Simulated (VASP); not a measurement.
# Li3Au (Fm-3m) in VASP: notebook, part 3 of 3

VASP 6.6.1.

## 6. Electric field gradients, PBEsol

This run uses another cell than the first one, of 15.64 Å³/atom, 1.064 times its volume.

Input file INCAR:

```
SYSTEM = Li3Au
PREC = Accurate
ENCUT = 520
EDIFF = 1E-8
ISMEAR = -1
SIGMA = 0.03
LREAL = .FALSE.
LASPH = .TRUE.
NELM = 60
ALGO = Normal
ISIF = 2
LWAVE = .FALSE.
LCHARG = .FALSE.
GGA = PS
LEFG = .TRUE.
NBANDS = 18
```

Input file KPOINTS:

```
Automatic mesh
0
G
  10 10 10
  0 0 0
```

Input file POSCAR:

```
Li3Au
1.0
    0.0000000000      3.1510000000      3.1510000000
    3.1510000000      0.0000000000      3.1510000000
    3.1510000000      3.1510000000      0.0000000000
Li Au
3 1
Direct
    0.2500000000      0.2500000000      0.2500000000
    0.7500000000      0.7500000000      0.7500000000
    0.5000000000      0.5000000000      0.5000000000
    0.0000000000      0.0000000000      0.0000000000
```

Potentials or basis: VASP PAW PBE potentials, release 64 (Li_sv, Au).

On the command line:

```sh
> cat potpaw_PBE.64/Li_sv/POTCAR potpaw_PBE.64/Au/POTCAR > POTCAR
> mpirun -np 1 vasp_std > vasp.out
```

OUTCAR:

```text
SYSTEM = Li3Au
   PREC = Accurate
   ENCUT = 520
   EDIFF = 1E-8
   ISMEAR = -1
   LREAL = .FALSE.
   LASPH = .TRUE.
   NELM = 60
   ISIF = 2
   GGA = PS

 ion  position               nearest neighbor table
   1  0.250  0.250  0.250-   4 2.73   4 2.73   4 2.73   4 2.73
   2  0.750  0.750  0.750-   4 2.73   4 2.73   4 2.73   4 2.73
   3  0.500  0.500  0.500-
   4  0.000  0.000  0.000-   2 2.73   2 2.73   2 2.73   1 2.73   2 2.73   1 2.73   1 2.73   1 2.73

  LATTYP: Found a face centered cubic cell.
 ALAT       =     6.3020000000

  Lattice vectors:

 A1 = (   0.0000000000,   3.1510000000,   3.1510000000)
 A2 = (   3.1510000000,   0.0000000000,   3.1510000000)
 A3 = (   3.1510000000,   3.1510000000,   0.0000000000)

Analysis of symmetry for initial positions (statically):
=====================================================================
 Subroutine PRICEL returns:
 Original cell was already a primitive cell.

 Routine SETGRP: Setting up the symmetry group for a
 face centered cubic supercell.

 Subroutine GETGRP returns: Found 48 space group operations
 (whereof 48 operations were pure point group operations)
 out of a pool of 48 trial point group operations.

The static configuration has the point symmetry O_h .

Analysis of symmetry for dynamics (positions and initial velocities):
=====================================================================
 Subroutine PRICEL returns:
 Original cell was already a primitive cell.

 Routine SETGRP: Setting up the symmetry group for a
 face centered cubic supercell.

 Subroutine GETGRP returns: Found 48 space group operations
 (whereof 48 operations were pure point group operations)
 out of a pool of 48 trial point group operations.

The dynamic configuration has the point symmetry O_h .

 Subroutine INISYM returns: Found 48 space group operations
 (whereof 48 operations are pure point group operations),
 and found     1 'primitive' translations

----------------------------------------------------------------------------------------

                                     Primitive cell

  volume of cell :      62.5713

  direct lattice vectors                    reciprocal lattice vectors
     0.000000000  3.151000000  3.151000000    -0.158679784  0.158679784  0.158679784
     3.151000000  0.000000000  3.151000000     0.158679784 -0.158679784  0.158679784
     3.151000000  3.151000000  0.000000000     0.158679784  0.158679784 -0.158679784

  length of vectors
     4.456186935  4.456186935  4.456186935     0.274841448  0.274841448  0.274841448

  position of ions in fractional coordinates (direct lattice)
     0.250000000  0.250000000  0.250000000
     0.750000000  0.750000000  0.750000000
     0.500000000  0.500000000  0.500000000
     0.000000000  0.000000000  0.000000000

  ion indices of the primitive-cell ions
   primitive index   ion index
                 1           1
                 2           2
                 3           3
                 4           4

----------------------------------------------------------------------------------------
[... 82 lines left out ...]
   NUPDOWN=      -1.0000    fix difference up-down
   EMIN   =  10.00;   EMAX   =-10.00  energy-range for DOS
   EFERMI =   0.00;   METHOD = LEGACY
   ISMEAR =    -1;   SIGMA  =   0.03  broadening in eV -4-tet -1-fermi 0-gaus
   EFERMI_NEDOS =   21; number of points for ismear=-14 and -15
   IALGO  =     38    algorithm
   IMIX   =      4    mixing-type and parameters
     AMIX     =   0.40;   BMIX     =  1.00
     AMIX_MAG =   1.60;   BMIX_MAG =  1.00
  volume/ion in A,a.u.               =      15.64       105.56
  Fermi-wavevector in a.u.,A,eV,Ry     =   1.119334  2.115235 17.046862  1.252909
  Thomas-Fermi vector in A             =   2.255972
   LORBIT       =      0    0 simple, 1 ext, 2 COOP (PROOUT), +10 PAW based schemes
   GGA     = PS    functional components
   LHFCALC =     F    Hartree Fock is set to
   AEXX    =    0.0000 exact exchange contribution
   IVDW    =     0    specifies the selected vdW correction
   LEPSILON=     F    determine dielectric tensor
   LRPA    =     F    only Hartree local field effects (RPA)
 non-spin polarized calculation
  energy-cutoff  :      520.00
  volume of cell :       62.57
 maximum number of plane-waves:      1705
 NGX is ok and might be reduce to    36
   NGX = 17   NGY = 17   NGZ = 17

 number of electron      20.0000003 magnetization

 Free energy of the ion-electron system (eV)
  ---------------------------------------------------
  ext. energy  EPLUGINS =         0.00000000
  ---------------------------------------------------
  free energy    TOTEN  =       -11.29361028 eV

  energy without entropy =      -11.29074498  energy(sigma->0) =      -11.29217763

 E-fermi :   3.5094     XC(G=0):  -9.1838

 val. band max:        3.5039279803   @ k =   0.5000   0.4000   0.0000
 cond. band min:       3.5673174733   @ k =  -0.3000   0.5000   0.2000
 fundamental gap:      0.0633894930
 Fermi energy:         3.5093788452

 k-point     1 :       0.0000    0.0000    0.0000
  band No.  band energies     occupation
      1     -42.2371      2.00000
      2     -41.6526      2.00000
      3     -41.6389      2.00000
      4      -2.4390      2.00000
      5      -0.9367      2.00000
      6      -0.9367      2.00000
[... 481 lines left out ...]
      5      -0.9138      2.00000
      6      -0.6808      2.00000
[... 10 lines left out ...]
     17      14.3745      0.00000
     18      15.2979      0.00000

 [... further k-points ...]
[... 5 lines left out ...]
  --------------------------------------------------------------------------------------
  -------------------------------------------------------------------------------------
  Total       -0.5829869     -0.5829869     -0.5829869     -0.0000000     -0.0000000     -0.0000000
  in kB      -14.9277444    -14.9277444    -14.9277444     -0.0000000     -0.0000000     -0.0000000
  external PRESSURE =     -14.9277444 kB  Pullay stress =       0.0000000 kB

 VOLUME and BASIS-vectors are now :
 -----------------------------------------------------------------------------
  energy-cutoff  :      520.00
  volume of cell :       62.57
      direct lattice vectors                 reciprocal lattice vectors
     0.000000000  3.151000000  3.151000000    -0.158679784  0.158679784  0.158679784
     3.151000000  0.000000000  3.151000000     0.158679784 -0.158679784  0.158679784
     3.151000000  3.151000000  0.000000000     0.158679784  0.158679784 -0.158679784

 POSITION                                       TOTAL-FORCE (eV/Angst)
 -----------------------------------------------------------------------------------
      1.57550      1.57550      1.57550        -0.000000      0.000000     -0.000000
      4.72650      4.72650      4.72650         0.000000     -0.000000      0.000000
      3.15100      3.15100      3.15100        -0.000000      0.000000     -0.000000
      0.00000      0.00000      0.00000        -0.000000      0.000000     -0.000000
 -----------------------------------------------------------------------------------
    total drift:                               -0.000000      0.000000      0.000000

  FREE ENERGIE OF THE ION-ELECTRON SYSTEM (eV)
  ---------------------------------------------------
  free  energy   TOTEN  =       -11.2936102782 eV

  energy  without entropy=      -11.2907449842  energy(sigma->0) =      -11.29217763

 Electric field gradients (V/A^2)
---------------------------------------------------------------------
 ion       V_xx      V_yy      V_zz      V_xy      V_xz      V_yz
---------------------------------------------------------------------
   1      -0.000    -0.000    -0.000    -0.004    -0.004    -0.004
   2      -0.000    -0.000    -0.000    -0.004    -0.004    -0.004
   3      -0.000     0.000     0.000    -0.004    -0.004    -0.004
   4      -0.000     0.000     0.000    -0.000    -0.000    -0.000
---------------------------------------------------------------------

 Electric field gradients after diagonalization (V/A^2)
 (convention: |V_zz| > |V_xx| > |V_yy|)
----------------------------------------------------------------------
 ion       V_xx      V_yy      V_zz     asymmetry (V_yy - V_xx)/ V_zz
----------------------------------------------------------------------
   1       0.004     0.004    -0.008       0.000
   2       0.004     0.004    -0.008       0.000
   3       0.004     0.004    -0.008       0.000
   4       0.000     0.000    -0.001       0.000
----------------------------------------------------------------------

           NMR quadrupolar parameters

 Cq : quadrupolar parameter    Cq=e*Q*V_zz/h
 eta: asymmetry parameters     (V_yy - V_xx)/ V_zz
 Q  : nuclear electric quadrupole moment in mb (millibarn)
----------------------------------------------------------------------
 ion       Cq(MHz)       eta       Q (mb)
----------------------------------------------------------------------
   1      -0.000       0.000       1.000
   2      -0.000       0.000       1.000
   3      -0.000       0.000       1.000
   4      -0.000       0.000       1.000
----------------------------------------------------------------------
```

Run time: 44 s. Hardware: 1 thread of Intel Xeon Platinum 8375C at 2.90GHz (Ice Lake), shared host; peak memory 0.22 GiB.

Results:

```yaml
Free_energy: -11.2936 eV
Band_gap_on_the_k_mesh: zero (band 10 reaches 7.51 eV, above the bottom of band 11 at 2.86 eV)
```

Caveat: the cutoff is under 1.25 times the usual one of these potentials, so pressure, stress and relaxed cells hold a basis-set (Pulay) error; without QUAD_EFG the Cq values of the log hold for a quadrupole moment of 1 mb, not for the nuclei; the PAW data sets were made with another functional, which shifts forces and pressure a little; spin-orbit coupling is left out, which moves the levels of the heavy elements.

## 7. Overview

```csv
cell,gap on the mesh (eV)
"a = 4.365 Å, angles 60.0°, 4 atoms",none
"a = 4.426 Å, angles 60.0°, 4 atoms",none
"a = 4.471 Å, angles 60.0°, 4 atoms",none
"a = 4.515 Å, angles 60.0°, 4 atoms",none
"a = 4.456 Å, angles 60.0°, 4 atoms",none
```

Alike in all rows: task electric field gradients; level PBEsol; potentials or basis VASP PAW PBE potentials, release 64 (Li_sv, Au); no spin polarisation; k mesh 10 × 10 × 10; cutoff (eV) 520; smearing fermi-dirac 0.03 eV.

Caveats: the cutoff is under 1.25 times the usual one of these potentials, so pressure, stress and relaxed cells hold a basis-set (Pulay) error; the PAW data sets were made with another functional, which shifts forces and pressure a little; spin-orbit coupling is left out, which moves the levels of the heavy elements.

Total energies depend on the potentials used, so only differences within one code and one set of settings carry meaning.
